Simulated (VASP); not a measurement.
# LaCuSeO (P4/nmm) in VASP: single point with LDA

Aim: the single point of LaCuSeO with LDA.

Program: VASP 6.6.1. These are calculated values, not measurements. Logs are shortened: lines on timing, memory, paths and dates and some standing lists are left out, and cuts for length are marked.

## (1) The cell of the first run

The structure is tetragonal, space group P4/nmm (No. 129). The conventional cell has a = 4.067 Å, b = 4.067 Å, c = 8.797 Å, α = 90.00°, β = 90.00°, γ = 90.00°. Within 3.1 Å of La (site symmetry 4mm) lie 4 O at 2.37 Å. Cu (site symmetry -4m2) has 4 Se at 2.51 Å and 4 Cu at 2.88 Å within 3.3 Å. Se (site symmetry 4mm) has 4 Cu at 2.51 Å and 4 La at 3.34 Å within 3.4 Å. Within 3.1 Å of O (site symmetry -4m2) lie 4 La at 2.37 Å and 4 O at 2.88 Å.

## (2) Single point, LDA

INCAR

```
ALGO     = Normal         # electronic algorithm
EDIFF    = 1E-6           # SCF threshold, eV
ENCUT    = 520            # plane-wave cutoff, eV
GGA      = CA             # functional
ISIF     = 2              # what is computed and relaxed
ISMEAR   = 0              # smearing method
LASPH    = True           # aspherical terms in the spheres
LCHARG   = False          # write CHGCAR
LREAL    = False          # projectors in reciprocal space
LUSENCCL = False        
LWAVE    = False          # write WAVECAR
NBANDS   = 44             # bands
NELM     = 60             # most SCF steps
PREC     = Accurate       # precision mode
SIGMA    = 0.01           # smearing width, eV
```

KPOINTS

```
k-points
0
Gamma
  4 4 2
```

POSCAR

```
LaCuSeO
1.0
    4.0671200000      0.0000000000      0.0000000000
    0.0000000000      4.0671200000      0.0000000000
    0.0000000000      0.0000000000      8.7975000000
La Cu Se O
2 2 2 2
Direct
    0.5000000000      0.0000000000      0.1393699546
    0.0000000000      0.5000000000      0.8606300454
    0.5000000000      0.5000000000      0.5000000000
    0.0000000000      0.0000000000      0.5000000000
    0.5000000000      0.0000000000      0.6664818432
    0.0000000000      0.5000000000      0.3335181568
    0.5000000000      0.5000000000      0.0000000000
    0.0000000000      0.0000000000      0.0000000000
```

Potentials or basis: VASP PAW LDA potentials, release 64 (La, Cu, Se, O).

Started as:

```sh
$ cat potpaw_LDA.64/La/POTCAR potpaw_LDA.64/Cu/POTCAR potpaw_LDA.64/Se/POTCAR potpaw_LDA.64/O/POTCAR > POTCAR
$ mpirun -np 1 vasp_std > vasp.out
```

OUTCAR:

```text
EDIFF = 1E-6
   ENCUT = 520
   GGA = CA
   ISIF = 2
   ISMEAR = 0
   LASPH = True
   LREAL = False
   NELM = 60
   PREC = Accurate

 ion  position               nearest neighbor table
   1  0.500  0.000  0.139-   7 2.37   8 2.37   7 2.37   8 2.37
   2  0.000  0.500  0.861-   7 2.37   8 2.37   8 2.37   7 2.37
   3  0.500  0.500  0.500-   5 2.51   6 2.51   5 2.51   6 2.51
   4  0.000  0.000  0.500-   5 2.51   6 2.51   6 2.51   5 2.51
   5  0.500  0.000  0.666-   3 2.51   4 2.51   3 2.51   4 2.51
   6  0.000  0.500  0.334-   3 2.51   4 2.51   4 2.51   3 2.51
   7  0.500  0.500  0.000-   1 2.37   2 2.37   1 2.37   2 2.37
   8  0.000  0.000  0.000-   1 2.37   2 2.37   2 2.37   1 2.37

  LATTYP: Found a simple tetragonal cell.
 ALAT       =     4.0671200000
 C/A-ratio  =     2.1630785421

  Lattice vectors:

 A1 = (   4.0671200000,   0.0000000000,   0.0000000000)
 A2 = (   0.0000000000,   4.0671200000,   0.0000000000)
 A3 = (   0.0000000000,   0.0000000000,   8.7975000000)

Analysis of symmetry for initial positions (statically):
=====================================================================
 Subroutine PRICEL returns:
 Original cell was already a primitive cell.

 Routine SETGRP: Setting up the symmetry group for a
 simple tetragonal supercell.

 Subroutine GETGRP returns: Found 16 space group operations
 (whereof  8 operations were pure point group operations)
 out of a pool of 16 trial point group operations.

The static configuration has the point symmetry D_2d.
 The point group associated with its full space group is D_4h.

Analysis of symmetry for dynamics (positions and initial velocities):
=====================================================================
 Subroutine PRICEL returns:
 Original cell was already a primitive cell.

 Routine SETGRP: Setting up the symmetry group for a
 simple tetragonal supercell.

 Subroutine GETGRP returns: Found 16 space group operations
 (whereof  8 operations were pure point group operations)
 out of a pool of 16 trial point group operations.

The dynamic configuration has the point symmetry D_2d.
 The point group associated with its full space group is D_4h.

 Subroutine INISYM returns: Found 16 space group operations
 (whereof  8 operations are pure point group operations),
 and found     1 'primitive' translations

----------------------------------------------------------------------------------------

                                     Primitive cell

  volume of cell :     145.5235

  direct lattice vectors                    reciprocal lattice vectors
     4.067120000  0.000000000  0.000000000     0.245874230  0.000000000  0.000000000
     0.000000000  4.067120000  0.000000000     0.000000000  0.245874230  0.000000000
     0.000000000  0.000000000  8.797500000     0.000000000  0.000000000  0.113668656

  length of vectors
     4.067120000  4.067120000  8.797500000     0.245874230  0.245874230  0.113668656

  position of ions in fractional coordinates (direct lattice)
     0.500000000  0.000000000  0.139369955
     0.000000000  0.500000000  0.860630045
     0.500000000  0.500000000  0.500000000
     0.000000000  0.000000000  0.500000000
     0.500000000  0.000000000  0.666481843
     0.000000000  0.500000000  0.333518157
     0.500000000  0.500000000  0.000000000
     0.000000000  0.000000000  0.000000000

  ion indices of the primitive-cell ions
   primitive index   ion index
                 1           1
                 2           2
                 3           3
                 4           4
                 5           5
                 6           6
                 7           7
                 8           8

----------------------------------------------------------------------------------------

 KPOINTS: k-points

Automatic generation of k-mesh.
 Grid dimensions read from file:
 generate k-points for:    4    4    2

 Generating k-lattice:

  Cartesian coordinates                     Fractional coordinates (reciprocal lattice)
     0.061468558  0.000000000  0.000000000     0.250000000  0.000000000  0.000000000
     0.000000000  0.061468558  0.000000000     0.000000000  0.250000000  0.000000000
     0.000000000  0.000000000  0.056834328     0.000000000  0.000000000  0.500000000

  Length of vectors
     0.061468558  0.061468558  0.056834328

  Shift w.r.t. Gamma in fractional coordinates (k-lattice)
     0.000000000  0.000000000  0.000000000

 Subroutine IBZKPT returns following result:
 ===========================================

 Found     12 irreducible k-points:

 Following reciprocal coordinates:
            Coordinates               Weight
  0.000000  0.000000  0.000000      1.000000
  0.250000  0.000000  0.000000      4.000000
  0.500000  0.000000  0.000000      2.000000
  0.250000  0.250000  0.000000      4.000000
  0.500000  0.250000  0.000000      4.000000
  0.500000  0.500000  0.000000      1.000000
  0.000000  0.000000  0.500000      1.000000
  0.250000  0.000000  0.500000      4.000000
  0.500000  0.000000  0.500000      2.000000
  0.250000  0.250000  0.500000      4.000000
  0.500000  0.250000  0.500000      4.000000
  0.500000  0.500000  0.500000      1.000000
   k-points           NKPTS =     12   k-points in BZ     NKDIM =     12   number of bands    NBANDS=     44
   number of dos      NEDOS =    301   number of ions     NIONS =      8
   total plane-waves  NPLWV =  63000
   dimension x,y,z NGX =    30 NGY =   30 NGZ =   70
   dimension x,y,z NGXF=    60 NGYF=   60 NGZF=  140
   ions per type =               2   2   2   2
   NGX,Y,Z   is equivalent  to a cutoff of  12.26, 12.26, 13.23 a.u.
   NGXF,Y,Z  is equivalent  to a cutoff of  24.53, 24.53, 26.46 a.u.
 SYSTEM =  unknown system
   PREC   = accura    normal or accurate (medium, high low for compatibility)
   ISTART =      0    job   : 0-new  1-cont  2-samecut
   ICHARG =      2    charge: 1-file 2-atom 10-const
   ISPIN  =      1    spin polarized calculation?
   LNONCOLLINEAR =      F non collinear calculations
   LSORBIT =      F    spin-orbit coupling
   LASPH  =      T    aspherical Exc in radial PAW
   ENCUT  =  520.0 eV  38.22 Ry    6.18 a.u.   7.56  7.56 16.36*2*pi/ulx,y,z
   NELM   =     60;   NELMIN=  2; NELMDL= -5     # of ELM steps
   EDIFF  = 0.1E-05   stopping-criterion for ELM
   LREAL  =      F    real-space projection
   EDIFFG = 0.1E-04   stopping-criterion for IOM
   NSW    =      0    number of steps for IOM
   IBRION =     -1    ionic relax: 0-MD 1-quasi-New 2-CG
   NFREE  =      0    steps in history (QN), initial steepest desc. (CG)
   ISIF   =      2    stress and relaxation
   ISYM   =      2    0-nonsym 1-usesym 2-fastsym
   POTIM  = 0.5000    time-step for ionic-motion
   TEBEG  =    0.0;   TEEND  =   0.0 temperature during run
   PSTRESS=    0.0 pullay stress
   NELECT =      68.0000    total number of electrons
   NUPDOWN=      -1.0000    fix difference up-down
   EMIN   =  10.00;   EMAX   =-10.00  energy-range for DOS
   EFERMI =   0.00;   METHOD = LEGACY
   ISMEAR =     0;   SIGMA  =   0.01  broadening in eV -4-tet -1-fermi 0-gaus
   EFERMI_NEDOS =   21; number of points for ismear=-14 and -15
   IALGO  =     38    algorithm
   IMIX   =      4    mixing-type and parameters
     AMIX     =   0.40;   BMIX     =  1.00
     AMIX_MAG =   1.60;   BMIX_MAG =  1.00
  volume/ion in A,a.u.               =      18.19       122.76
  Fermi-wavevector in a.u.,A,eV,Ry     =   1.270379  2.400669 21.957945  1.613863
  Thomas-Fermi vector in A             =   2.403370
   LORBIT       =      0    0 simple, 1 ext, 2 COOP (PROOUT), +10 PAW based schemes
   GGA     = CA    functional components
   LHFCALC =     F    Hartree Fock is set to
   AEXX    =    0.0000 exact exchange contribution
   IVDW    =     0    specifies the selected vdW correction
   LEPSILON=     F    determine dielectric tensor
   LRPA    =     F    only Hartree local field effects (RPA)
 non-spin polarized calculation
 Gauss-broadening in eV      SIGMA  =   0.01
  energy-cutoff  :      520.00
  volume of cell :      145.52
 maximum number of plane-waves:      3954
   NGX = 15   NGY = 15   NGZ = 33

 number of electron      67.9999959 magnetization

 Free energy of the ion-electron system (eV)
  ---------------------------------------------------
  ext. energy  EPLUGINS =         0.00000000
  ---------------------------------------------------
  free energy    TOTEN  =       -56.73201575 eV

  energy without entropy =      -56.73201575  energy(sigma->0) =      -56.73201575

 E-fermi :   6.9152     XC(G=0): -10.9005

 val. band max:        6.8494071688   @ k =   0.0000   0.0000   0.0000
 cond. band min:       8.2879107521   @ k =   0.0000   0.0000   0.0000
 fundamental gap:      1.4385035834
 Fermi energy:         6.9151540390

 k-point     1 :       0.0000    0.0000    0.0000
  band No.  band energies     occupation
      1     -25.0639      2.00000
      2     -24.8461      2.00000
      3     -12.1135      2.00000
      4     -10.7003      2.00000
      5      -8.9898      2.00000
      6      -8.9898      2.00000
[... 36 lines left out ...]
     43       9.7072      0.00000
     44       9.7468      0.00000

 k-point     2 :       0.2500    0.0000    0.0000
  band No.  band energies     occupation
      1     -25.0087      2.00000
      2     -24.8535      2.00000
      3     -12.1926      2.00000
      4     -11.4744      2.00000
      5      -8.8931      2.00000
      6      -8.8167      2.00000
[... 36 lines left out ...]
     43       9.6991      0.00000
     44       9.7607      0.00000

 k-point     3 :       0.5000    0.0000    0.0000
  band No.  band energies     occupation
      1     -24.9069      2.00000
      2     -24.9069      2.00000
      3     -12.1469      2.00000
      4     -12.1469      2.00000
      5      -8.7124      2.00000
      6      -8.7124      2.00000
[... 412 lines left out ...]
     43       9.8298      0.00000
     44       9.8414      0.00000

 k-point    12 :       0.5000    0.5000    0.5000
  band No.  band energies     occupation
      1     -24.8581      2.00000
      2     -24.8581      2.00000
      3     -12.5020      2.00000
      4     -12.5020      2.00000
      5      -8.9309      2.00000
      6      -8.9309      2.00000
[... 36 lines left out ...]
     43       9.8061      0.00000
     44       9.8076      0.00000

------------------------ aborting loop because EDIFF is reached ----------------------------------------

  FORCE on cell =-STRESS in cart. coord.  units (eV):
  Direction    XX          YY          ZZ          XY          YZ          ZX
  --------------------------------------------------------------------------------------
  -------------------------------------------------------------------------------------
  Total       -5.7972605     -5.7972605     -5.0272647      0.0000000      0.0000000      0.0000000
  in kB      -63.8263701    -63.8263701    -55.3489115      0.0000000      0.0000000      0.0000000
  external PRESSURE =     -61.0005506 kB  Pullay stress =       0.0000000 kB

 VOLUME and BASIS-vectors are now :
 -----------------------------------------------------------------------------
  energy-cutoff  :      520.00
  volume of cell :      145.52
      direct lattice vectors                 reciprocal lattice vectors
     4.067120000  0.000000000  0.000000000     0.245874230  0.000000000  0.000000000
     0.000000000  4.067120000  0.000000000     0.000000000  0.245874230  0.000000000
     0.000000000  0.000000000  8.797500000     0.000000000  0.000000000  0.113668656

 POSITION                                       TOTAL-FORCE (eV/Angst)
 -----------------------------------------------------------------------------------
      2.03356      0.00000      1.22611        -0.000000      0.000000     -0.150903
      0.00000      2.03356      7.57139        -0.000000     -0.000000      0.150903
      2.03356      2.03356      4.39875        -0.000000     -0.000000      0.000000
      0.00000      0.00000      4.39875        -0.000000      0.000000      0.000000
      2.03356      0.00000      5.86337        -0.000000      0.000000     -0.094854
      0.00000      2.03356      2.93413        -0.000000      0.000000      0.094854
      2.03356      2.03356      0.00000         0.000000     -0.000000      0.000000
      0.00000      0.00000      0.00000        -0.000000      0.000000      0.000000
 -----------------------------------------------------------------------------------
    total drift:                                0.000000      0.000000      0.000000

  FREE ENERGIE OF THE ION-ELECTRON SYSTEM (eV)
  ---------------------------------------------------
  free  energy   TOTEN  =       -56.7320157457 eV

  energy  without entropy=      -56.7320157457  energy(sigma->0) =      -56.73201575
```

Wall time 38 s (1 × NVIDIA H100 80GB with 1 thread of AMD EPYC 7R13 (Zen 3), shared host); peak memory 1.3 GiB.

Results:

- Free energy: -56.7320 eV
- Pressure: -6.1 GPa
- Largest force: 0.151 eV/Å
- Band gap on the k mesh: 1.44 eV

Forces on the atoms (eV/Å):
```
La   0.000  0.000 -0.151
La   0.000  0.000  0.151
Cu   0.000  0.000  0.000
Cu   0.000  0.000  0.000
Se   0.000  0.000 -0.095
Se   0.000  0.000  0.095
O    0.000  0.000  0.000
O    0.000  0.000  0.000
```

Levels at points of the mesh, in eV from the valence-band top:
```tsv
k point	band 32	band 33	band 34	band 35	band 36	band 37
(0.00, 0.00, 0.00)	-0.50	0.00	0.00	1.44	1.44	1.95
(0.50, 0.00, 0.00)	-0.91	-0.72	-0.72	1.96	1.96	2.26
(0.50, 0.50, 0.00)	-2.01	-1.33	-1.33	2.23	2.23	2.49
(0.00, 0.00, 0.50)	-0.99	-0.11	-0.11	1.53	1.87	2.03
(0.50, 0.00, 0.50)	-0.82	-0.68	-0.68	1.97	1.97	2.31
(0.50, 0.50, 0.50)	-2.01	-1.33	-1.33	2.40	2.40	2.60
```

Caveat: the cell stands under tension; spin-orbit coupling is left out, which moves the levels of the heavy elements. A hybrid or GW would open this gap; LDA tends to underestimate it.
